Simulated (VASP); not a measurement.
# A VASP study of EuCd2Sb2 (r2SCAN + rVV10 + U): structure first, properties next, part 8 of 11

How well does r2SCAN + rVV10 + U reproduce what experiment finds for EuCd2Sb2? The cell is relaxed first, and properties follow on it. The start is a computed cell from the Materials Project.

VASP 6.6.1, plane waves and PAW; the level of theory is named at each step.

Still holding for the runs below: The cell holds one magnetic atom, so no antiferromagnetic order fits into it. Experiment finds antiferromagnetic order in this phase (below 7.4 K, arxiv:1806.00559), so this ferromagnetic run describes another state. The gap is under twice the smearing width, so the edge states are partly filled and the run can't tell a small gap from a semimetal.

So far, gap on the k-mesh (eV): 0.202 in steps 2, 3 and 5.

## Step 7: Volume scan with r2SCAN + rVV10 + U

This step: r2SCAN with rVV10, DFT+U (Eu f 6 eV), spin-polarised from a ferromagnetic start; plane waves and PAW (Eu, Cd, Sb) (VASP 6.6.1).

An equation of state needs energies on both sides of the minimum, all on one mesh and cutoff.

Contents of INCAR:

```
SYSTEM = EuCd2Sb2
PREC = Accurate
ENCUT = 450
EDIFF = 1E-06
NELM = 150
ISMEAR = 1
SIGMA = 0.2
LREAL = .FALSE.
ALGO = Normal
METAGGA = R2SCAN
LUSE_VDW = .TRUE.
IVDW_NL = 2
BPARAM = 11.95
CPARAM = 0.0093
LASPH = .TRUE.
NBANDS = 34
ISPIN = 2
MAGMOM = 6.668 -0.009 -0.009 -0.026 -0.026
LDAU = .TRUE.
LDAUTYPE = 2
LDAUL = 3 -1 -1
LDAUU = 6 0 0
LDAUJ = 0 0 0
LDAUPRINT = 1
LMAXMIX = 6
AMIX = 0.2
BMIX = 1E-04
AMIX_MAG = 0.8
BMIX_MAG = 1E-04
LORBIT = 11
LWAVE = .FALSE.
LCHARG = .FALSE.
KPAR = 4
ISIF = 2
```

Contents of POSCAR:

```
EuCd2Sb2
1.0
    4.6228771903      0.0000000000      0.0000000000
   -2.3114385951      4.0035290854      0.0000000000
    0.0000000000      0.0000000000      7.5652285394
Eu Cd Sb
1 2 2
Direct
    0.0000000000      0.0000000000      0.0000000000
    0.6666666700      0.3333333300      0.3670511780
    0.3333333300      0.6666666700      0.6329488220
    0.6666666700      0.3333333300      0.7531574758
    0.3333333300      0.6666666700      0.2468425242
```

Contents of KPOINTS:

```
Automatic mesh
0
Gamma
6 6 3
0 0 0
```

PAW data sets: Eu, Cd and Sb (PBE family, release 64).

On the command line:

```
> mpirun -np 4 vasp_std
```

The log of the run:

```text
[... set-up lines as in an earlier step ...]
 entering main loop
       N       E                     dE             d eps       ncg     rms          rms(c)
Total rVV10 correction in eV:      1.5625805    65.9557333
Total rVV10 correction in eV:      1.5625805    65.9557333
Total rVV10 correction in eV:      1.5625805    65.9557333
Total rVV10 correction in eV:      1.5625805    65.9557333
DAV:   1     0.253832475394E+03    0.25383E+03   -0.19605E+04  3302   0.422E+03
DAV:   2    -0.839611196174E+02   -0.33779E+03   -0.30447E+03  3286   0.528E+02
DAV:   3    -0.133264489353E+03   -0.49303E+02   -0.48120E+02  3470   0.171E+02
DAV:   4    -0.137978847737E+03   -0.47144E+01   -0.46574E+01  4364   0.432E+01
DAV:   5    -0.138430697324E+03   -0.45185E+00   -0.45010E+00  4402   0.119E+01    0.819E+01
Total rVV10 correction in eV:      1.5625648    65.9557311
Total rVV10 correction in eV:      1.5625648    65.9557311
Total rVV10 correction in eV:      1.5625648    65.9557311
Total rVV10 correction in eV:      1.5625648    65.9557311
DAV:   6    -0.131792632412E+03    0.66381E+01   -0.16131E+01  3626   0.632E+01    0.442E+01
Total rVV10 correction in eV:      1.5694944    65.9557310
Total rVV10 correction in eV:      1.5694944    65.9557310
Total rVV10 correction in eV:      1.5694944    65.9557310
Total rVV10 correction in eV:      1.5694944    65.9557310
DAV:   7    -0.132106686051E+03   -0.31405E+00   -0.30094E+00  3992   0.247E+01    0.256E+01
Total rVV10 correction in eV:      1.5783790    65.9557310
Total rVV10 correction in eV:      1.5783790    65.9557310
Total rVV10 correction in eV:      1.5783790    65.9557310
Total rVV10 correction in eV:      1.5783790    65.9557310
DAV:   8    -0.132115206501E+03   -0.85205E-02   -0.55338E-01  4384   0.121E+01    0.144E+01
Total rVV10 correction in eV:      1.5876973    65.9557310
Total rVV10 correction in eV:      1.5876973    65.9557310
Total rVV10 correction in eV:      1.5876973    65.9557310
Total rVV10 correction in eV:      1.5876973    65.9557310
DAV:   9    -0.132079029789E+03    0.36177E-01   -0.29478E-01  3848   0.115E+01    0.886E+00
Total rVV10 correction in eV:      1.6014044    65.9557310
Total rVV10 correction in eV:      1.6014044    65.9557310
Total rVV10 correction in eV:      1.6014044    65.9557310
Total rVV10 correction in eV:      1.6014044    65.9557310
DAV:  10    -0.132106875772E+03   -0.27846E-01   -0.28619E-01  3848   0.943E+00    0.679E+00
Total rVV10 correction in eV:      1.6011007    65.9557310
Total rVV10 correction in eV:      1.6011007    65.9557310
Total rVV10 correction in eV:      1.6011007    65.9557310
Total rVV10 correction in eV:      1.6011007    65.9557310
DAV:  11    -0.132096665311E+03    0.10210E-01   -0.74391E-02  3838   0.514E+00    0.168E+00
Total rVV10 correction in eV:      1.6003031    65.9557310
Total rVV10 correction in eV:      1.6003031    65.9557310
Total rVV10 correction in eV:      1.6003031    65.9557310
Total rVV10 correction in eV:      1.6003031    65.9557310
DAV:  12    -0.132095679776E+03    0.98553E-03   -0.10321E-02  4336   0.176E+00    0.127E+00
Total rVV10 correction in eV:      1.5995506    65.9557310
Total rVV10 correction in eV:      1.5995506    65.9557310
Total rVV10 correction in eV:      1.5995506    65.9557310
Total rVV10 correction in eV:      1.5995506    65.9557310
DAV:  13    -0.132095254288E+03    0.42549E-03   -0.38232E-03  3782   0.126E+00    0.147E+00
Total rVV10 correction in eV:      1.5996207    65.9557310
Total rVV10 correction in eV:      1.5996207    65.9557310
Total rVV10 correction in eV:      1.5996207    65.9557310
Total rVV10 correction in eV:      1.5996207    65.9557310
DAV:  14    -0.132095413770E+03   -0.15948E-03   -0.16262E-03  4280   0.400E-01    0.513E-01
Total rVV10 correction in eV:      1.5991587    65.9557310
Total rVV10 correction in eV:      1.5991587    65.9557310
Total rVV10 correction in eV:      1.5991587    65.9557310
Total rVV10 correction in eV:      1.5991587    65.9557310
DAV:  15    -0.132095328707E+03    0.85064E-04   -0.58504E-04  3292   0.163E-01    0.313E-01
Total rVV10 correction in eV:      1.5989738    65.9557310
Total rVV10 correction in eV:      1.5989738    65.9557310
Total rVV10 correction in eV:      1.5989738    65.9557310
Total rVV10 correction in eV:      1.5989738    65.9557310
DAV:  16    -0.132095330521E+03   -0.18142E-05   -0.69024E-05  3728   0.629E-02    0.210E-01
Total rVV10 correction in eV:      1.5989980    65.9557310
Total rVV10 correction in eV:      1.5989980    65.9557310
Total rVV10 correction in eV:      1.5989980    65.9557310
Total rVV10 correction in eV:      1.5989980    65.9557310
DAV:  17    -0.132095328388E+03    0.21329E-05   -0.97164E-06  3438   0.323E-02    0.996E-02
Total rVV10 correction in eV:      1.5990481    65.9557310
Total rVV10 correction in eV:      1.5990481    65.9557310
Total rVV10 correction in eV:      1.5990481    65.9557310
Total rVV10 correction in eV:      1.5990481    65.9557310
DAV:  18    -0.132095326965E+03    0.14235E-05   -0.57142E-06  3030   0.195E-02    0.204E-02
Total rVV10 correction in eV:      1.5990593    65.9557310
Total rVV10 correction in eV:      1.5990593    65.9557310
Total rVV10 correction in eV:      1.5990593    65.9557310
Total rVV10 correction in eV:      1.5990593    65.9557310
DAV:  19    -0.132095327382E+03   -0.41727E-06   -0.21659E-06  2340   0.328E-02
Total rVV10 correction in eV:      1.5990638    65.9557310
Total rVV10 correction in eV:      1.5990638    65.9557310
Total rVV10 correction in eV:      1.5990638    65.9557310
Total rVV10 correction in eV:      1.5990638    65.9557310
Total rVV10 correction in eV:      1.5990729    65.9557310
Total rVV10 correction in eV:      1.5990729    65.9557310
Total rVV10 correction in eV:      1.5990729    65.9557310
Total rVV10 correction in eV:      1.5990729    65.9557310
   1 F= -.13209533E+03 E0= -.13209563E+03  d E =0.916235E-03  mag=     7.0010
```

Elapsed: 2.3 min, on 4 MPI ranks of Intel Xeon 6975P-C (Granite Rapids), shared host; peak memory 2.2 GiB; 9.3 min of CPU time.

Parts of OUTCAR (step 7):

```text
   ENCUT  =  450.0 eV  33.07 Ry    5.75 a.u.   8.00  8.00 13.09*2*pi/ulx,y,z

   NELECT =      51.0000    total number of electrons

atom =   1  type =  1  l = 3

 onsite density matrix

spin component  1

  0.9772  0.0000  0.0000 -0.0012 -0.0000 -0.0000 -0.0000
  0.0000  0.9774 -0.0000 -0.0000  0.0015 -0.0000  0.0000
  0.0000 -0.0000  0.9775  0.0000  0.0000  0.0015  0.0000
 -0.0012 -0.0000  0.0000  0.9790 -0.0000  0.0000 -0.0000
 -0.0000  0.0015  0.0000 -0.0000  0.9775  0.0000  0.0000
 -0.0000 -0.0000  0.0015  0.0000  0.0000  0.9774  0.0000
 -0.0000  0.0000  0.0000 -0.0000  0.0000  0.0000  0.9791

spin component  2

  0.0010 -0.0000  0.0000  0.0008 -0.0000  0.0000  0.0000
 -0.0000  0.0016  0.0000 -0.0000 -0.0002  0.0000 -0.0000
  0.0000  0.0000  0.0007  0.0000  0.0000 -0.0002  0.0000
  0.0008 -0.0000  0.0000  0.0007 -0.0000  0.0000  0.0000
 -0.0000 -0.0002  0.0000 -0.0000  0.0007 -0.0000  0.0000
  0.0000  0.0000 -0.0002  0.0000 -0.0000  0.0016 -0.0000
  0.0000 -0.0000  0.0000  0.0000  0.0000 -0.0000  0.0005

 occupancies and eigenvectors

  o =  0.0001  v =  0.0000  0.0000  0.0000  0.0000  0.0000  0.0000  0.0000 -0.6557  0.0000  0.0000  0.7550 -0.0000 -0.0000 -0.0000      0.0000  0.0000  0.0000  0.0000  0.0000  0.0000  0.0000  0.0000  0.0000  0.0000  0.0000  0.0000  0.0000  0.0000
  o =  0.0005  v =  0.0000  0.0000  0.0000  0.0000  0.0000  0.0000  0.0000 -0.0000 -0.0000 -0.0000  0.0000 -0.0000 -0.0000  1.0000      0.0000  0.0000  0.0000  0.0000  0.0000  0.0000  0.0000  0.0000  0.0000  0.0000  0.0000  0.0000  0.0000  0.0000
  o =  0.0006  v =  0.0000  0.0000  0.0000  0.0000  0.0000  0.0000  0.0000  0.0000  0.2040 -0.5196  0.0000  0.8196 -0.1293 -0.0000      0.0000  0.0000  0.0000  0.0000  0.0000  0.0000  0.0000  0.0000  0.0000  0.0000  0.0000  0.0000  0.0000  0.0000
  o =  0.0006  v =  0.0000  0.0000  0.0000  0.0000  0.0000  0.0000  0.0000  0.0000  0.1293  0.8196  0.0000  0.5196  0.2040  0.0000      0.0000  0.0000  0.0000  0.0000  0.0000  0.0000  0.0000  0.0000  0.0000  0.0000  0.0000  0.0000  0.0000  0.0000
  o =  0.0016  v =  0.0000  0.0000  0.0000  0.0000  0.0000  0.0000  0.0000 -0.0000 -0.8654 -0.1093 -0.0000  0.2154  0.4390 -0.0000      0.0000  0.0000  0.0000  0.0000  0.0000  0.0000  0.0000  0.0000  0.0000  0.0000  0.0000  0.0000  0.0000  0.0000
  o =  0.0016  v =  0.0000  0.0000  0.0000  0.0000  0.0000  0.0000  0.0000 -0.0000 -0.4390  0.2154 -0.0000  0.1093 -0.8654  0.0000      0.0000  0.0000  0.0000  0.0000  0.0000  0.0000  0.0000  0.0000  0.0000  0.0000  0.0000  0.0000  0.0000  0.0000
  o =  0.0016  v =  0.0000  0.0000  0.0000  0.0000  0.0000  0.0000  0.0000  0.7550 -0.0000 -0.0000  0.6557  0.0000  0.0000  0.0000      0.0000  0.0000  0.0000  0.0000  0.0000  0.0000  0.0000  0.0000  0.0000  0.0000  0.0000  0.0000  0.0000  0.0000
  o =  0.9760  v =  0.0000 -0.6130 -0.3657 -0.0000  0.5872  0.3818  0.0000  0.0000  0.0000  0.0000  0.0000  0.0000  0.0000  0.0000      0.0000  0.0000  0.0000  0.0000  0.0000  0.0000  0.0000  0.0000  0.0000  0.0000  0.0000  0.0000  0.0000  0.0000
  o =  0.9760  v =  0.0000 -0.3818  0.5872 -0.0000  0.3657 -0.6130 -0.0000  0.0000  0.0000  0.0000  0.0000  0.0000  0.0000  0.0000      0.0000  0.0000  0.0000  0.0000  0.0000  0.0000  0.0000  0.0000  0.0000  0.0000  0.0000  0.0000  0.0000  0.0000
  o =  0.9766  v =  0.8885  0.0000 -0.0000  0.4588  0.0000 -0.0000  0.0000  0.0000  0.0000  0.0000  0.0000  0.0000  0.0000  0.0000      0.0000  0.0000  0.0000  0.0000  0.0000  0.0000  0.0000  0.0000  0.0000  0.0000  0.0000  0.0000  0.0000  0.0000
  o =  0.9790  v = -0.0000  0.5872 -0.3818  0.0000  0.6130 -0.3657  0.0000  0.0000  0.0000  0.0000  0.0000  0.0000  0.0000  0.0000      0.0000  0.0000  0.0000  0.0000  0.0000  0.0000  0.0000  0.0000  0.0000  0.0000  0.0000  0.0000  0.0000  0.0000
  o =  0.9790  v = -0.0000  0.3657  0.6130  0.0000  0.3818  0.5872 -0.0000  0.0000  0.0000  0.0000  0.0000  0.0000  0.0000  0.0000      0.0000  0.0000  0.0000  0.0000  0.0000  0.0000  0.0000  0.0000  0.0000  0.0000  0.0000  0.0000  0.0000  0.0000
  o =  0.9791  v =  0.0000 -0.0000 -0.0000 -0.0000 -0.0000 -0.0000 -1.0000  0.0000  0.0000  0.0000  0.0000  0.0000  0.0000  0.0000      0.0000  0.0000  0.0000  0.0000  0.0000  0.0000  0.0000  0.0000  0.0000  0.0000  0.0000  0.0000  0.0000  0.0000
  o =  0.9796  v = -0.4588 -0.0000  0.0000  0.8885 -0.0000  0.0000 -0.0000  0.0000  0.0000  0.0000  0.0000  0.0000  0.0000  0.0000      0.0000  0.0000  0.0000  0.0000  0.0000  0.0000  0.0000  0.0000  0.0000  0.0000  0.0000  0.0000  0.0000  0.0000

 E-fermi :   4.7359

 spin component 1
 k-point     1 :       0.0000    0.0000    0.0000
  band No.  band energies     occupation
    ...
     25       2.8117      1.00000
     26       2.8514      1.00000
     27       4.5471      1.01826
     28       4.6063      0.94042
     29       4.6063      0.94042
     30       4.9613     -0.03378
     31       5.6735     -0.00000
     32       6.1573     -0.00000
     33       6.4397     -0.00000
     34       6.4397     -0.00000

 k-point     2 :       0.1667   -0.0000    0.0000
  band No.  band energies     occupation
    ...
     25       2.8206      1.00000
     26       2.9165      1.00000
     27       3.1304      1.00000
     28       3.9294      1.00000
     29       4.0223      1.00000
     30       5.6506     -0.00000
     31       6.0184     -0.00000
     32       6.7017     -0.00000
     33       7.2385     -0.00000
     34       7.3277     -0.00000

  Total        3.0631580      3.0631580      2.8495587      0.0000000      0.0000000      0.0000000
  in kB       35.0511758     35.0511758     32.6069967      0.0000000      0.0000000      0.0000000
  external PRESSURE =      34.2364494 kB  Pullay stress =       0.0000000 kB

 POSITION                                       TOTAL-FORCE (eV/Angst)
 -----------------------------------------------------------------------------------
      0.00000      0.00000      0.00000         0.000000      0.000000     -0.000000
      2.31144      1.33451      2.77683         0.000000     -0.000000     -0.005823
     -0.00000      2.66902      4.78840        -0.000000      0.000000      0.005823
      2.31144      1.33451      5.69781        -0.000000      0.000000      0.220119
     -0.00000      2.66902      1.86742        -0.000000     -0.000000     -0.220119
 -----------------------------------------------------------------------------------
    total drift:                                0.000000     -0.000000      0.000000

  FREE ENERGIE OF THE ION-ELECTRON SYSTEM (eV)
  ---------------------------------------------------
  free  energy   TOTEN  =      -132.0953273818 eV

  energy  without entropy=     -132.0962436164  energy(sigma->0) =     -132.09563279

 magnetization (x)
# of ion       s       p       d       f       tot
--------------------------------------------------
    1       -0.025  -0.194   0.053   6.831   6.666
    2       -0.003  -0.006  -0.001   0.000  -0.009
    3       -0.003  -0.006  -0.001   0.000  -0.009
    4       -0.006  -0.021   0.001   0.000  -0.026
    5       -0.006  -0.021   0.001   0.000  -0.026
--------------------------------------------------
tot         -0.044  -0.246   0.054   6.831   6.596

[... 2 parts as in an earlier step ...]

[... 19 further parts left out ...]
```

The scan keeps the cell's shape and the fractional positions fixed.

Numbers from this step:

```
SCF cycles                                        : 19
bands                                             : 34
irreducible k-points                              : 17
free energy (TOTEN)                               : -132.0953 eV
energy at zero smearing                           : -132.0956 eV
Fermi energy                                      : 4.736 eV
pressure                                          : 3.424 GPa
moment of the cell, from the last line of the log : 7.001 μB
metallic                                          : no
conduction bottom at k                            : 0.5, 0, 0
gap on the k-mesh                                 : 0.2533 eV
least direct gap on the k-mesh                    : 0.3550 eV
```

Force by atom:

```csv
atom,x (eV/Å),y (eV/Å),z (eV/Å),size
Eu1,0.000,0.000,0.000,0.000
Cd2,0.000,0.000,-0.006,0.006
Cd3,0.000,0.000,0.006,0.006
Sb4,0.000,0.000,0.220,0.220
Sb5,0.000,0.000,-0.220,0.220
```

The pressure here is 3.42 GPa.

(Continued in part 9 of 11.)

[Lines on the potential files, build, host, timing and source positions are cut from VASP's logs without a mark.]

[Logs are printed without paths, hosts, clocks, repeated set-up lines and the standing remarks that a program may print on its own settings, such as how far it seeks lower states.]

[Hosts, paths, dates, database ids (printed as entryN), source tags and the programs' standing remarks are cut or masked in the printed files.]

[A measured line is paired with the nearest computed mode of its activity, which favours agreement.]

[In band tables of VASP the shares of atoms and orbitals are scaled to a sum of 1 inside the atoms' spheres.]
